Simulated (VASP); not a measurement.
# NbRu (P4/mmm) in VASP: further runs, part 2 of 3

VASP 6.6.1. Earlier steps stand in the parts before.

### Step 3. Single point, r2SCAN (strain +0.000 along x and y, +0.025 along z)

The input, POSCAR:

```
NbRu
1.0
    3.1840000000      0.0000000000      0.0000000000
    0.0000000000      3.1840000000      0.0000000000
    0.0000000000      0.0000000000      3.2636000000
Nb Ru
1 1
Direct
    0.0000000000      0.0000000000      0.0000000000
    0.5000000000      0.5000000000      0.5000000000
```

The input, INCAR.step1:

```
SYSTEM = NbRu
PREC = Accurate
ENCUT = 520
ISMEAR = 0
SIGMA = 0.15
LREAL = .FALSE.
LASPH = .TRUE.
NELM = 60
NBANDS = 20
GGA = PE
ALGO = Normal
EDIFF = 1E-4
LWAVE = .TRUE.
LCHARG = .FALSE.
```

The input, INCAR.step2:

```
SYSTEM = NbRu
PREC = Accurate
ENCUT = 520
EDIFF = 1E-6
ISMEAR = 0
SIGMA = 0.15
LREAL = .FALSE.
LASPH = .TRUE.
NELM = 60
ALGO = Normal
ISIF = 2
LWAVE = .FALSE.
LCHARG = .FALSE.
METAGGA = R2SCAN
LMIXTAU = .TRUE.
NBANDS = 20
ISTART = 1
```

The input, KPOINTS:

```
Automatic mesh
0
G
  16 16 16
  0 0 0
```

Potentials or basis: VASP PAW PBE potentials, release 64 (Nb_sv, Ru_pv).

Launch:

```console
$ cat potpaw_PBE.64/Nb_sv/POTCAR potpaw_PBE.64/Ru_pv/POTCAR > POTCAR
$ cp INCAR.step1 INCAR
$ mpirun -np 1 vasp_std > vasp.out
$ cp INCAR.step2 INCAR
$ mpirun -np 1 vasp_std > vasp.out
```

OUTCAR:

```text
SYSTEM = NbRu
   PREC = Accurate
   ENCUT = 520
   EDIFF = 1E-6
   ISMEAR = 0
   LREAL = .FALSE.
   LASPH = .TRUE.
   NELM = 60
   ISIF = 2
   METAGGA = R2SCAN
   ISTART = 1

 ion  position               nearest neighbor table
   1  0.000  0.000  0.000-   2 2.78   2 2.78   2 2.78   2 2.78   2 2.78   2 2.78   2 2.78   2 2.78

   2  0.500  0.500  0.500-   1 2.78   1 2.78   1 2.78   1 2.78   1 2.78   1 2.78   1 2.78   1 2.78

  LATTYP: Found a simple tetragonal cell.
 ALAT       =     3.1840000000
 C/A-ratio  =     1.0250000000

  Lattice vectors:

 A1 = (   3.1840000000,   0.0000000000,   0.0000000000)
 A2 = (   0.0000000000,   3.1840000000,   0.0000000000)
 A3 = (   0.0000000000,   0.0000000000,   3.2636000000)

Analysis of symmetry for initial positions (statically):
=====================================================================
 Subroutine PRICEL returns:
 Original cell was already a primitive cell.

 Routine SETGRP: Setting up the symmetry group for a
 simple tetragonal supercell.

 Subroutine GETGRP returns: Found 16 space group operations
 (whereof 16 operations were pure point group operations)
 out of a pool of 16 trial point group operations.
[... 155 lines left out ...]

 Free energy of the ion-electron system (eV)
  ---------------------------------------------------
  ext. energy  EPLUGINS =         0.00000000
  ---------------------------------------------------
  free energy    TOTEN  =       -50.66192844 eV

  energy without entropy =      -50.62671844  energy(sigma->0) =      -50.64432344

 E-fermi :  11.9533     XC(G=0): -14.1135

 val. band max:       11.9482712223   @ k =   0.1875   0.1250   0.5000
 cond. band min:      11.9541845732   @ k =   0.3750   0.0000   0.0000
 fundamental gap:      0.0059133509
 Fermi energy:        11.9532848971

 k-point     1 :       0.0000    0.0000    0.0000
  band No.  band energies     occupation
      1     -45.6297      2.00000
      2     -32.5281      2.00000
      3     -32.5281      2.00000
      4     -32.5205      2.00000
      5     -20.7855      2.00000
      6     -20.7517      2.00000
[... 541 lines left out ...]
     19      16.2908      0.00000
     20      20.4207      0.00000

 [... further k-points ...]
[... 5 lines left out ...]
  --------------------------------------------------------------------------------------
  -------------------------------------------------------------------------------------
  Total       -2.4503678     -2.4503678     -1.5902772      0.0000000     -0.0000000      0.0000000
  in kB     -118.6584883   -118.6584883    -77.0088027      0.0000000     -0.0000000      0.0000000
  external PRESSURE =    -104.7752598 kB  Pullay stress =       0.0000000 kB

 VOLUME and BASIS-vectors are now :
 -----------------------------------------------------------------------------
  energy-cutoff  :      520.00
  volume of cell :       33.09
      direct lattice vectors                 reciprocal lattice vectors
     3.184000000  0.000000000  0.000000000     0.314070352  0.000000000  0.000000000
     0.000000000  3.184000000  0.000000000     0.000000000  0.314070352  0.000000000
     0.000000000  0.000000000  3.263600000     0.000000000  0.000000000  0.306410099

 POSITION                                       TOTAL-FORCE (eV/Angst)
 -----------------------------------------------------------------------------------
      0.00000      0.00000      0.00000         0.000000      0.000000      0.000000
      1.59200      1.59200      1.63180         0.000000      0.000000      0.000000
 -----------------------------------------------------------------------------------
    total drift:                                0.000000      0.000000     -0.000000

  FREE ENERGIE OF THE ION-ELECTRON SYSTEM (eV)
  ---------------------------------------------------
  free  energy   TOTEN  =       -50.6619284374 eV

  energy  without entropy=      -50.6267184370  energy(sigma->0) =      -50.64432344
```

OUTCAR.step1:

```text
SYSTEM = NbRu
   PREC = Accurate
   ENCUT = 520
   ISMEAR = 0
   LREAL = .FALSE.
   LASPH = .TRUE.
[... 776 lines left out ...]
      0.00000      0.00000      0.00000         0.000000      0.000000      0.000000
      1.59200      1.59200      1.63180         0.000000      0.000000      0.000000
 -----------------------------------------------------------------------------------
    total drift:                                0.000000      0.000000     -0.000000

  FREE ENERGIE OF THE ION-ELECTRON SYSTEM (eV)
  ---------------------------------------------------
  free  energy   TOTEN  =       -19.7832065689 eV

  energy  without entropy=      -19.7452228726  energy(sigma->0) =      -19.76421472
```

OSZICAR.step1:

```text
N       E                     dE             d eps       ncg     rms          rms(c)
DAV:   1     0.294382870904E+03    0.29438E+03   -0.15851E+04 16208   0.142E+03
DAV:   2    -0.101448586871E+02   -0.30453E+03   -0.29806E+03 17824   0.500E+02
DAV:   3    -0.205141419210E+02   -0.10369E+02   -0.99470E+01 24596   0.852E+01
DAV:   4    -0.209864389755E+02   -0.47230E+00   -0.46834E+00 22584   0.143E+01
DAV:   5    -0.210031982957E+02   -0.16759E-01   -0.16750E-01 24648   0.246E+00    0.110E+01
DAV:   6    -0.199172898646E+02    0.10859E+01   -0.21095E+00 23396   0.139E+01    0.413E+00
DAV:   7    -0.199584928271E+02   -0.41203E-01   -0.19487E+00 18088   0.888E+00    0.345E+00
DAV:   8    -0.197814761507E+02    0.17702E+00   -0.92300E-01 24432   0.553E+00    0.117E+00
DAV:   9    -0.197834220968E+02   -0.19459E-02   -0.39797E-02 18932   0.177E+00    0.127E-01
DAV:  10    -0.197832028486E+02    0.21925E-03   -0.21059E-03 27532   0.356E-01    0.396E-02
DAV:  11    -0.197832065689E+02   -0.37203E-05   -0.31904E-05 12756   0.537E-02
   1 F= -.19783207E+02 E0= -.19764215E+02  d E =-.379837E-01
```

Run time: 8 min. Hardware: 1 thread of Intel Xeon Platinum 8175M at 2.50GHz (Skylake/Cascade Lake), shared host; peak memory 0.37 GiB.

What came out:

- Free energy: -50.6619 eV
- Pressure: -10.5 GPa

Caveat: the cell differs from its parent crystal (strain +0.000 along x and y, +0.025 along z); the PAW data sets were made with another functional, which shifts forces and pressure a little.

### Step 4. Single point, r2SCAN (strain -0.025 along x and y, +0.050 along z)

The input, POSCAR:

```
NbRu
1.0
    3.1044000000      0.0000000000      0.0000000000
    0.0000000000      3.1044000000      0.0000000000
    0.0000000000      0.0000000000      3.3432000000
Nb Ru
1 1
Direct
    0.0000000000      0.0000000000      0.0000000000
    0.5000000000      0.5000000000      0.5000000000
```

The input, INCAR.step1:

```
SYSTEM = NbRu
  ALGO = Normal
  EDIFF = 1E-4
  ENCUT = 520
  GGA = PE
  ISMEAR = 0
  LASPH = .TRUE.
  LCHARG = .FALSE.
  LREAL = .FALSE.
  LWAVE = .TRUE.
  NBANDS = 20
  NELM = 60
  PREC = Accurate
  SIGMA = 0.15
```

The input, INCAR.step2:

```
SYSTEM = NbRu
  ALGO = Normal
  EDIFF = 1E-6
  ENCUT = 520
  ISIF = 2
  ISMEAR = 0
  ISTART = 1
  LASPH = .TRUE.
  LCHARG = .FALSE.
  LMIXTAU = .TRUE.
  LREAL = .FALSE.
  LWAVE = .FALSE.
  METAGGA = R2SCAN
  NBANDS = 20
  NELM = 60
  PREC = Accurate
  SIGMA = 0.15
```

The input, KPOINTS:

```
k-points
0
G
  16 16 16
  0 0 0
```

Launch:

```console
$ cat potpaw_PBE.64/Nb_sv/POTCAR potpaw_PBE.64/Ru_pv/POTCAR > POTCAR
$ cp INCAR.step1 INCAR
$ mpirun -np 1 vasp_std > vasp.out
$ cp INCAR.step2 INCAR
$ mpirun -np 1 vasp_std > vasp.out
```

Wall time 4.4 min (1 thread of Intel Xeon 6975P-C (Granite Rapids), shared host); peak memory 0.36 GiB.

The run converged. Its results:

- Free energy: -50.7381 eV
- Pressure: -4.7 GPa

Stress tensor (GPa, compression positive):
```
-6.01  0.00  0.00
 0.00 -6.01  0.00
 0.00  0.00 -2.17
```

Levels at points of the mesh, in eV from the Fermi level:
```
           k point  band 11  band 12  band 13  band 14  band 15  band 16
(0.00, 0.00, 0.00)    -2.47    -2.47    -1.85     0.49     1.45     3.55
(0.50, 0.00, 0.00)    -2.57    -2.17    -2.17    -1.35    -0.73     0.08
(0.50, 0.50, 0.00)    -4.51     0.21     0.85     1.46     1.46     2.23
(0.00, 0.00, 0.50)    -2.55    -2.02    -2.02    -1.10     0.25     0.25
(0.50, 0.00, 0.50)    -3.70    -0.60     0.41     0.83     0.95     1.01
(0.50, 0.50, 0.50)    -3.19    -2.79    -2.79    -0.23     0.25     3.30
```

Caveat: the cell differs from its parent crystal (strain -0.025 along x and y, +0.050 along z); the PAW data sets were made with another functional, which shifts forces and pressure a little.

### Step 5. Single point, r2SCAN (strain +0.025 along x and y, -0.050 along z)

The input, POSCAR:

```
NbRu
1.0
    3.2636000000      0.0000000000      0.0000000000
    0.0000000000      3.2636000000      0.0000000000
    0.0000000000      0.0000000000      3.0248000000
Nb Ru
1 1
Direct
    0.0000000000      0.0000000000      0.0000000000
    0.5000000000      0.5000000000      0.5000000000
```

INCAR.step1 is that of step 4.

Edit INCAR.step2 of step 4 so:

```diff
@@ -8,5 +8,7 @@
   LASPH = .TRUE.
-  LCHARG = .FALSE.
+  LCHARG = .TRUE.
+  LELF = .TRUE.
   LMIXTAU = .TRUE.
   LREAL = .FALSE.
+  LVHAR = .TRUE.
   LWAVE = .FALSE.
```

KPOINTS is that of step 4.

Potentials or basis: VASP PAW PBE potentials, release 64 (Nb_sv, Ru_pv).

Launch:

```console
$ cat potpaw_PBE.64/Nb_sv/POTCAR potpaw_PBE.64/Ru_pv/POTCAR > POTCAR
$ cp INCAR.step1 INCAR
$ mpirun -np 1 vasp_std > vasp.out
$ cp INCAR.step2 INCAR
$ mpirun -np 1 vasp_std > vasp.out
```

OUTCAR:

```text
SYSTEM = NbRu
   EDIFF = 1E-6
   ENCUT = 520
   ISIF = 2
   ISMEAR = 0
   ISTART = 1
   LASPH = .TRUE.
   LREAL = .FALSE.
   METAGGA = R2SCAN
   NELM = 60
   PREC = Accurate

 ion  position               nearest neighbor table
   1  0.000  0.000  0.000-   2 2.76   2 2.76   2 2.76   2 2.76   2 2.76   2 2.76   2 2.76   2 2.76

   2  0.500  0.500  0.500-   1 2.76   1 2.76   1 2.76   1 2.76   1 2.76   1 2.76   1 2.76   1 2.76

  LATTYP: Found a simple tetragonal cell.
 ALAT       =     3.2636000000
 C/A-ratio  =     0.9268292683

  Lattice vectors:

 A1 = (   3.2636000000,   0.0000000000,   0.0000000000)
 A2 = (   0.0000000000,   3.2636000000,   0.0000000000)
 A3 = (   0.0000000000,   0.0000000000,   3.0248000000)

Analysis of symmetry for initial positions (statically):
=====================================================================
 Subroutine PRICEL returns:
 Original cell was already a primitive cell.

 Routine SETGRP: Setting up the symmetry group for a
 simple tetragonal supercell.

 Subroutine GETGRP returns: Found 16 space group operations
 (whereof 16 operations were pure point group operations)
 out of a pool of 16 trial point group operations.
[... 154 lines left out ...]

 Free energy of the ion-electron system (eV)
  ---------------------------------------------------
  ext. energy  EPLUGINS =         0.00000000
  ---------------------------------------------------
  free energy    TOTEN  =       -50.70703529 eV

  energy without entropy =      -50.67651910  energy(sigma->0) =      -50.69177719

 E-fermi :  12.2558     XC(G=0): -14.2772

 val. band max:       12.2531091916   @ k =   0.3125   0.2500   0.0625
 cond. band min:      12.2567158385   @ k =   0.1250   0.0000   0.3750
 fundamental gap:      0.0036066469
 Fermi energy:        12.2558355531

 k-point     1 :       0.0000    0.0000    0.0000
  band No.  band energies     occupation
      1     -45.1748      2.00000
      2     -32.1466      2.00000
      3     -32.1466      2.00000
      4     -32.0291      2.00000
      5     -20.3488      2.00000
      6     -20.3488      2.00000
[... 541 lines left out ...]
     19      16.2178      0.00000
     20      20.8846      0.00000

 [... further k-points ...]
[... 5 lines left out ...]
  --------------------------------------------------------------------------------------
  -------------------------------------------------------------------------------------
  Total       -1.0840101     -1.0840101     -0.6756751      0.0000000     -0.0000000      0.0000000
  in kB      -53.9080204    -53.9080204    -33.6014478      0.0000000     -0.0000000      0.0000000
  external PRESSURE =     -47.1391628 kB  Pullay stress =       0.0000000 kB

 VOLUME and BASIS-vectors are now :
 -----------------------------------------------------------------------------
  energy-cutoff  :      520.00
  volume of cell :       32.22
      direct lattice vectors                 reciprocal lattice vectors
     3.263600000  0.000000000  0.000000000     0.306410099  0.000000000  0.000000000
     0.000000000  3.263600000  0.000000000     0.000000000  0.306410099  0.000000000
     0.000000000  0.000000000  3.024800000     0.000000000  0.000000000  0.330600370

 POSITION                                       TOTAL-FORCE (eV/Angst)
 -----------------------------------------------------------------------------------
      0.00000      0.00000      0.00000         0.000000      0.000000      0.000000
      1.63180      1.63180      1.51240         0.000000      0.000000      0.000000
 -----------------------------------------------------------------------------------
    total drift:                                0.000000     -0.000000     -0.000000

  FREE ENERGIE OF THE ION-ELECTRON SYSTEM (eV)
  ---------------------------------------------------
  free  energy   TOTEN  =       -50.7070352872 eV

  energy  without entropy=      -50.6765190994  energy(sigma->0) =      -50.69177719
```

Run time: 3.6 min. Hardware: 1 thread of Intel Xeon 6975P-C (Granite Rapids), shared host; peak memory 0.35 GiB.

Results:

| Item | Value |
| --- | --- |
| Free energy | -50.7070 eV |
| Pressure | -4.7 GPa |

Caveat: the cell differs from its parent crystal (strain +0.025 along x and y, -0.050 along z); the PAW data sets were made with another functional, which shifts forces and pressure a little.

(Part 2 of 3 ends here.)
